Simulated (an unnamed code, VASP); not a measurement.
## TiSeS in two plane-wave programs

Wanted: the spread between two codes on one cell, functional and k mesh. Of the first pair: The structure shown is the start of the unnamed-code relaxation below; VASP solves that cell, so the two are compared at the walk's first step.

Main program and level: unnamed code; plane waves, with VASP 6.6.1 beside it; PBE.

### Step 1. The structure

The cell holds 3 atoms: 1 Se, 1 Ti and 1 S. Cell: a = 3.417 Å, b = 3.417 Å, c = 29.722 Å, α = 90.0°, β = 90.0°, γ = 120.0°. As first built, before any earlier steps moved the atoms or strained the cell (in the runner's words): the Se of the upper face replaced by S in a single layer of TiSe2. Vacuum lies along c. The height across the vacuum is the one that the program set for its solve, not the one typed.

### Step 2. The unnamed code: relaxation, PBE

The unnamed code runs on its default PAW (the set named soft_2) files.

The two programs are compared at the cell with which this relaxation starts, whose forces are those of its first step.

input.yaml

```yaml
crystal:
  lattice:
    - [3.41666, 0.0, 0.0]
    - [-1.70833, 2.95891436, 0.0]
    - [0.0, 0.0, 19.0644416]
  atoms:
    - { symbol: Se, position: [0.66666667, 0.33333333, 0.4223419] }
    - { symbol: Ti, position: [0.33333333, 0.66666667, 0.5] }
    - { symbol: S, position: [0.0, 0.0, 0.5776581] }
  periodic: [true, true, false]
kpoints:
  mp_grid: { grid: [9, 9, 1] }
scf:
  occupations: { method: fermi_dirac, width: 0.05 }
hamiltonian:
  xc: pbe
  pseudopotentials: { kind: paw }
output:
  forces: true
  stress: true
relax:
  f_tol: 0.02
  max_steps: 50
  cell: {}
```

Command:

```console
dft run input.yaml --threads 4 --pin off --max-ram 8192MiB --backend cpu --events-out ev --progress --plain --runs-dir out
```

Numbers of over 12 decimals in the logs are rounded to 6 here.

The program printed:

```text
Warning: crystal.periodic: the lattice vector that does not repeat stood 0.000° off the slab's normal, 19.064 Å along it as the deck builds it. The run solves the slab on a vector along the normal, 29.722 Å long, with every atom where it was (on the deck's vector they left 16.10 Å outside them, and the widest stretch free of ions among them is 1.48 Å). A fractional position that the run reports is one of the run's ce [...]
crystal.periodic: the lattice vector that does not repeat stood 0.000° off the slab's normal, 19.064 Å along it as the deck builds it. The run solves the slab on a vector along the normal, 29.722 Å long, with every atom where it was (on the deck's vector they left 16.10 Å outside them, and the widest stretch free of ions among them is 1.48 Å). A fractional position that the run reports is one of the run's cell, which [...]
Engine: dft, x86_64-unknown-linux-gnu
Pseudopotentials: kind: paw
Pseudopotential: Se, paw, valence charge 16, recommended cutoff 420 eV (normal), Se.paw
Pseudopotential: Ti, paw, valence charge 12, recommended cutoff 420 eV (normal), Ti.paw
Pseudopotential: S, paw, valence charge 6, recommended cutoff 420 eV (normal), S.paw
Functional definition: PBE
  parameter kappa = 0.804
  parameter beta = 0.066725
  exchange = pbe_x(kappa = kappa, mu = beta*pi^2/3)
  correlation = pbe_c(beta = beta)
Crystal: 3 atoms, lattice volume = 300.478 Å³
Basis set: ecut = 420 eV, 5847 PW (Γ), exchange–correlation on 48×48×400 points (8 copies of the dense FFT grid, shifted against one another)
Bands: 21, of which v1, the nominal top of the filled ones, is band 17 counted from 1 (16 counted from 0)
Symmetry: 6 space group operations
Space group: P3m1 (ITA 156), of the structure as read, at distance tolerance 6.7e-5 Å
k-points: 12 of 81 (time reversal used)
Non-local potential: Se, projectors of the file, l = 0: 2, l = 1: 2, l = 2: 3, l = 3: 1
Non-local potential: Ti, projectors of the file, l = 0: 3, l = 1: 2, l = 2: 3, l = 3: 1
Non-local potential: S, projectors of the file, l = 0: 2, l = 1: 2, l = 2: 2
PAW form: soft (Blöchl's): semilocal exchange-correlation on the pseudo side does not see the compensation charge
PAW one-centre angular grid: Se, 590 points (default); XC on 64 Gauss nodes
PAW one-centre angular grid: Ti, 590 points (default); XC on 64 Gauss nodes
PAW one-centre angular grid: S, 110 points (default); XC on 64 Gauss nodes
Initial density: superposition of atomic densities (neutral atoms: chi_scale 0, normalization atom), corrected by the library's trained network
Initial wavefunctions: pseudopotential atomic-orbital guess
Functional: x = pbe(κ = 0.804, μ = 0.219515), c = pbe(β = 0.066725)
SCF iter   1: F=—  HF=-8874.303618 eV  |F-HF|=—  |Δ(HF+E_count)|=         —  Δρ=1.47e-3  dr2=6.96e-2  ethr=1.77e-3  ⟨swp⟩=11.7  Hψ=1740  notcnv=0
[...]
SCF iter   3: F=—  HF=-8874.465505 eV  |F-HF|=—  |Δ(HF+E_count)|=   8.23e-2  Δρ=2.10e-3  dr2=3.27e-2  ethr=3.23e-4  ⟨swp⟩=4.0  Hψ=540  notcnv=0
SCF iter   4: F=—  HF=-8874.463556 eV  |F-HF|=—  |Δ(HF+E_count)|=   1.95e-3  Δρ=4.14e-4  dr2=3.64e-4  ethr=9.62e-5  ⟨swp⟩=2.5  Hψ=372  notcnv=0
SCF iter   5: F=—  HF=-8874.463589 eV  |F-HF|=—  |Δ(HF+E_count)|=   3.29e-5  Δρ=1.04e-4  dr2=7.30e-5  ethr=1.07e-6  ⟨swp⟩=3.5  Hψ=542  notcnv=0
SCF iter   6: F=—  HF=-8874.463490 eV  |F-HF|=—  |Δ(HF+E_count)|=   9.86e-5  Δρ=4.62e-5  dr2=4.68e-6  ethr=2.15e-7  ⟨swp⟩=2.8  Hψ=398  notcnv=0
SCF iter   7: F=—  HF=-8874.463496 eV  |F-HF|=—  |Δ(HF+E_count)|=   5.29e-6  Δρ=1.11e-5  dr2=3.94e-7  ethr=1.38e-8  ⟨swp⟩=3.8  Hψ=566  notcnv=0
SCF iter   8: F=-8874.463497 eV  HF=-8874.463496 eV  |F-HF|=2.70e-7  |Δ(HF+E_count)|=   6.21e-7  Δρ=3.39e-6  dr2=3.43e-8  ethr=8.82e-10  ⟨swp⟩=6.8  Hψ=1044  notcnv=0
SCF 2 converged in 8 iterations: F = -8874.463497 eV  dr2 = 3.43e-8
relax step   2: F+E_penalty+E_count = -8874.46349662 eV  Δ(F+E_penalty+E_count) = -1.645e-1 eV  max|allowed force component| = 3.505e-1 eV/Å  Δτ_max = 0.0786 Å  P = +0.019 N/m  Ω = 308.777 Å³  energy of the carried Pulay correction = -1.198e-4 eV  fix = [c, alpha, beta]  reactions: c +0.000 N/m  (8 SCF iters, dr2 threshold 3.00e-7 eV, accepted)
[...]
relax step   3: F+E_penalty+E_count = -8874.46775750 eV  Δ(F+E_penalty+E_count) = -4.261e-3 eV  max|allowed force component| = 1.462e-1 eV/Å  Δτ_max = 0.0356 Å  P = +0.182 N/m  Ω = 311.331 Å³  energy of the carried Pulay correction = -1.560e-4 eV  fix = [c, alpha, beta]  reactions: c +0.000 N/m  (7 SCF iters, dr2 threshold 3.00e-7 eV, accepted)
[...]
relax step   4: F+E_penalty+E_count = -8874.46934276 eV  Δ(F+E_penalty+E_count) = -1.585e-3 eV  max|allowed force component| = 7.236e-3 eV/Å  Δτ_max = 0.0142 Å  P = +0.024 N/m  Ω = 310.451 Å³  energy of the carried Pulay correction = -1.435e-4 eV  fix = [c, alpha, beta]  reactions: c +0.000 N/m  (6 SCF iters, dr2 threshold 3.00e-7 eV, accepted)
[...]
relax step   5: F+E_penalty+E_count = -8874.46947406 eV  Δ(F+E_penalty+E_count) = -1.313e-4 eV  max|allowed force component| = 7.261e-3 eV/Å  Δτ_max = 0.0000 Å  P = +0.023 N/m  Ω = 310.451 Å³  fix = [c, alpha, beta]  reactions: c +0.000 N/m  stress off target by 2.33e-2 N/m on what of the cell is left free  SCF on the basis re-selected at this cell (its energy is not comparable with the rows above)  (8 SCF iters)
basis re-selected at this cell: Δ(F+E_penalty+E_count) = -1.313e-4 eV, ΔP = -0.001 N/m vs the last step (what re-selecting the basis moved, of the pressure what is left beyond the Pulay correction that the steps carried, after the strain that the cell walked since its last selection, with what the two solves' SCF thresholds leave and, on support functions, any second-order correction that the steps lacked; it is no m [...]
SCF converged after 8 iterations
Free energy (F): -8874.469474 eV
Harris-Foulkes:  -8874.469474 eV  (|F-HF|=4.09e-9)
Internal energy: -8874.463631 eV  (E = F + TS)
E sigma→0 (E₀):  -8874.466552 eV
Entropy (-TS):   -0.005843 eV (-1.948 meV/atom)
Fermi energy:    -5.455056 eV
--- Per-component energies (eV) ---
  E_band       = -1059.667786
  E_kinetic    = 496.646214
  E_local      = -63689.964789  (includes V_loc(G=0)·N_el)
  E_nonlocal   = -561.121808
  E_hartree    = 31478.882691
  E_xc         = -299.314179
  E_vxc        = -308.184885  (∫ρ·V_xc dr)
  E_paw        = -3557.931820  (= ΣΔE_a)
  E_vpaw       = 45.192629  (= ΣTr[D̂ρ^β])
  E_aug_tail   = -0.000482  (compensation charges beyond the density's cutoff)
  E_ewald      = 27258.340542
  E_smearing   = -0.005843  (= −TS)
  E_closure    = -0.000000  (closes the sum)
  Σ components = -8874.469474   (vs F -8874.469474, Δ=0.00e0)
--- Forces (eV/Å), atoms counted from 1 ---
  atom   1  Se     0.00000000    -0.00000000     0.00456375
  atom   2  Ti    -0.00000000     0.00000000    -0.00726115
  atom   3  S     -0.00000000     0.00000000     0.00269724
  max |Σ_I F_I| component: 1.61e-7 eV/Å
--- 2D stress c σ (N/m, compression-positive) ---
        0.023260       0.000000       0.000000
        0.000000       0.023260       0.000000
        0.000000       0.000000       0.000000
  P = ½ c Tr σ = 0.0233 N/m
--- Relaxed structure (4 steps of the walk, 4 accepted, 1 SCFs on fresh bases) ---
  F+E_penalty+E_count = -8874.46947406 eV   max|allowed force component| = 7.261e-3 eV/Å   (the final SCF, on the basis selected at the relaxed cell)
  cell:  # Å, volume = 310.4512 Å³
    - [3.472899, 0.0, 0]
    - [-1.736449, 3.007619, 0]
    - [0, 0, 29.722033]
  atoms:
    - { symbol: Se, position: [0.666667, 0.333333, 0.269172] }
    - { symbol: Ti, position: [0.333333, 0.666667, 0.323955] }
    - { symbol: S, position: [0, 0, 0.369010] }
```

Elapsed: 12 s, on 4 threads of AMD EPYC 7R43 (Zen 3), shared host; peak memory 0.63 GiB.

The column dr2 measures how far the density is from self-consistency, as an energy; F and HF (Harris–Foulkes) agree once it is small.

### Step 3. VASP: single point, PBE, start cell, pair 1

The same cell, functional, mesh and smearing now go to VASP, with its own data sets.

Lines of VASP's logs that name or quote its potential files are left out.

INCAR

```
SYSTEM = TiSeS
PREC = Accurate
ENCUT = 400
EDIFF = 1E-06
NELM = 120
ISMEAR = -1
SIGMA = 0.05
LREAL = .FALSE.
ALGO = Normal
GGA = PE
NBANDS = 18
LASPH = .TRUE.
LORBIT = 11
LWAVE = .FALSE.
LCHARG = .FALSE.
ISIF = 2
LDIPOL = .TRUE.
IDIPOL = 3
DIPOL = 0.5 0.5 0.321
LVHAR = .TRUE.
GGA_COMPAT = .FALSE.
NELMDL = -8
```

POSCAR

```
TiSeS
1.0
    3.4166600000      0.0000000000      0.0000000000
   -1.7083300000      2.9589140000      0.0000000000
    0.0000000000      0.0000000000     29.7220330000
Se Ti S
1 1 1
Direct
    0.6666667230      0.3333334460      0.2709004461
    0.3333334460      0.6666668920      0.3207122810
    0.0000000000      0.0000000000      0.3705240823
```

KPOINTS

```
Automatic mesh
0
Gamma
9 9 1
0 0 0
```

PAW data sets: Se, Ti_sv and S (PBE family, release 64).

Command:

```console
mpirun -np 1 vasp_std
```

The program printed:

```text
[banner, memory and clock lines left out]
running    1 mpi-ranks, on    1 nodes
 distrk:  each k-point on    1 cores,    1 groups
 distr:  one band on    1 cores,    1 groups

 POSCAR found type information on POSCAR SeTiS
 POSCAR found :  3 types and       3 ions
 LDA part: xc-table for (Slater+PW92), standard interpolation
 POSCAR, INCAR and KPOINTS ok, starting setup
 FFT: planning ... GRIDC
 FFT: planning ... GRID_SOFT
 FFT: planning ... GRID
 WAVECAR not read
 entering main loop
       N       E                     dE             d eps       ncg     rms          rms(c)
DAV:   1     0.161040392300E+03    0.16104E+03   -0.97862E+03   528   0.837E+02
DAV:   2     0.275192421360E+01   -0.15829E+03   -0.15450E+03   558   0.231E+02
DAV:   3    -0.211434210358E+02   -0.23895E+02   -0.23579E+02   768   0.811E+01
DAV:   4    -0.221661402773E+02   -0.10227E+01   -0.10209E+01   566   0.160E+01
DAV:   5    -0.222452905404E+02   -0.79150E-01   -0.79131E-01   686   0.378E+00
DAV:   6    -0.222459796156E+02   -0.68908E-03   -0.68905E-03   616   0.443E-01
DAV:   7    -0.222460045892E+02   -0.24974E-04   -0.24974E-04   672   0.677E-02
DAV:   8    -0.222460047803E+02   -0.19104E-06   -0.19079E-06   632   0.727E-03    0.136E+01
DAV:   9    -0.201077683706E+02    0.21382E+01   -0.29107E+01   536   0.449E+01    0.107E+01
DAV:  10    -0.193970488279E+02    0.71072E+00   -0.20722E+01   568   0.336E+01    0.596E+00
DAV:  11    -0.189748447659E+02    0.42220E+00   -0.37960E+00   490   0.161E+01    0.224E+00
DAV:  12    -0.189450359946E+02    0.29809E-01   -0.18318E-01   502   0.343E+00    0.116E+00
DAV:  13    -0.189290528969E+02    0.15983E-01   -0.64349E-02   564   0.187E+00    0.457E-01
DAV:  14    -0.189289769144E+02    0.75983E-04   -0.48841E-03   512   0.564E-01    0.334E-01
[...]
DAV:  22    -0.189277377209E+02   -0.15504E-04   -0.27629E-06   470   0.145E-02    0.625E-03
DAV:  23    -0.189277675228E+02   -0.29802E-04   -0.10633E-06   396   0.560E-03    0.203E-03
DAV:  24    -0.189277887004E+02   -0.21178E-04   -0.11913E-06   450   0.442E-03    0.993E-04
DAV:  25    -0.189278007030E+02   -0.12003E-04   -0.33612E-07   394   0.292E-03    0.153E-03
DAV:  26    -0.189278075120E+02   -0.68090E-05   -0.40381E-07   366   0.409E-03    0.632E-04
DAV:  27    -0.189278134053E+02   -0.58933E-05   -0.25752E-07   384   0.217E-03    0.611E-04
DAV:  28    -0.189278144132E+02   -0.10079E-05   -0.29312E-08   342   0.668E-04    0.286E-04
DAV:  29    -0.189278151144E+02   -0.70120E-06   -0.11770E-08   280   0.662E-04
   1 F= -.18927815E+02 E0= -.18925002E+02  d E =-.562572E-02
```

(Part 1 of 2 ends here.)

[Lines on the potential files, build, host, timing and source positions are cut from VASP's logs without a mark.]

[Logs are printed without paths, hosts, clocks, repeated set-up lines and the standing remarks that a program may print on its own settings, such as how far it seeks lower states.]

[Hosts, paths, dates, database ids (printed as entryN), source tags and the programs' standing remarks are cut or masked in the printed files.]

[VASP runs that did not converge can be left out without a line of their own.]
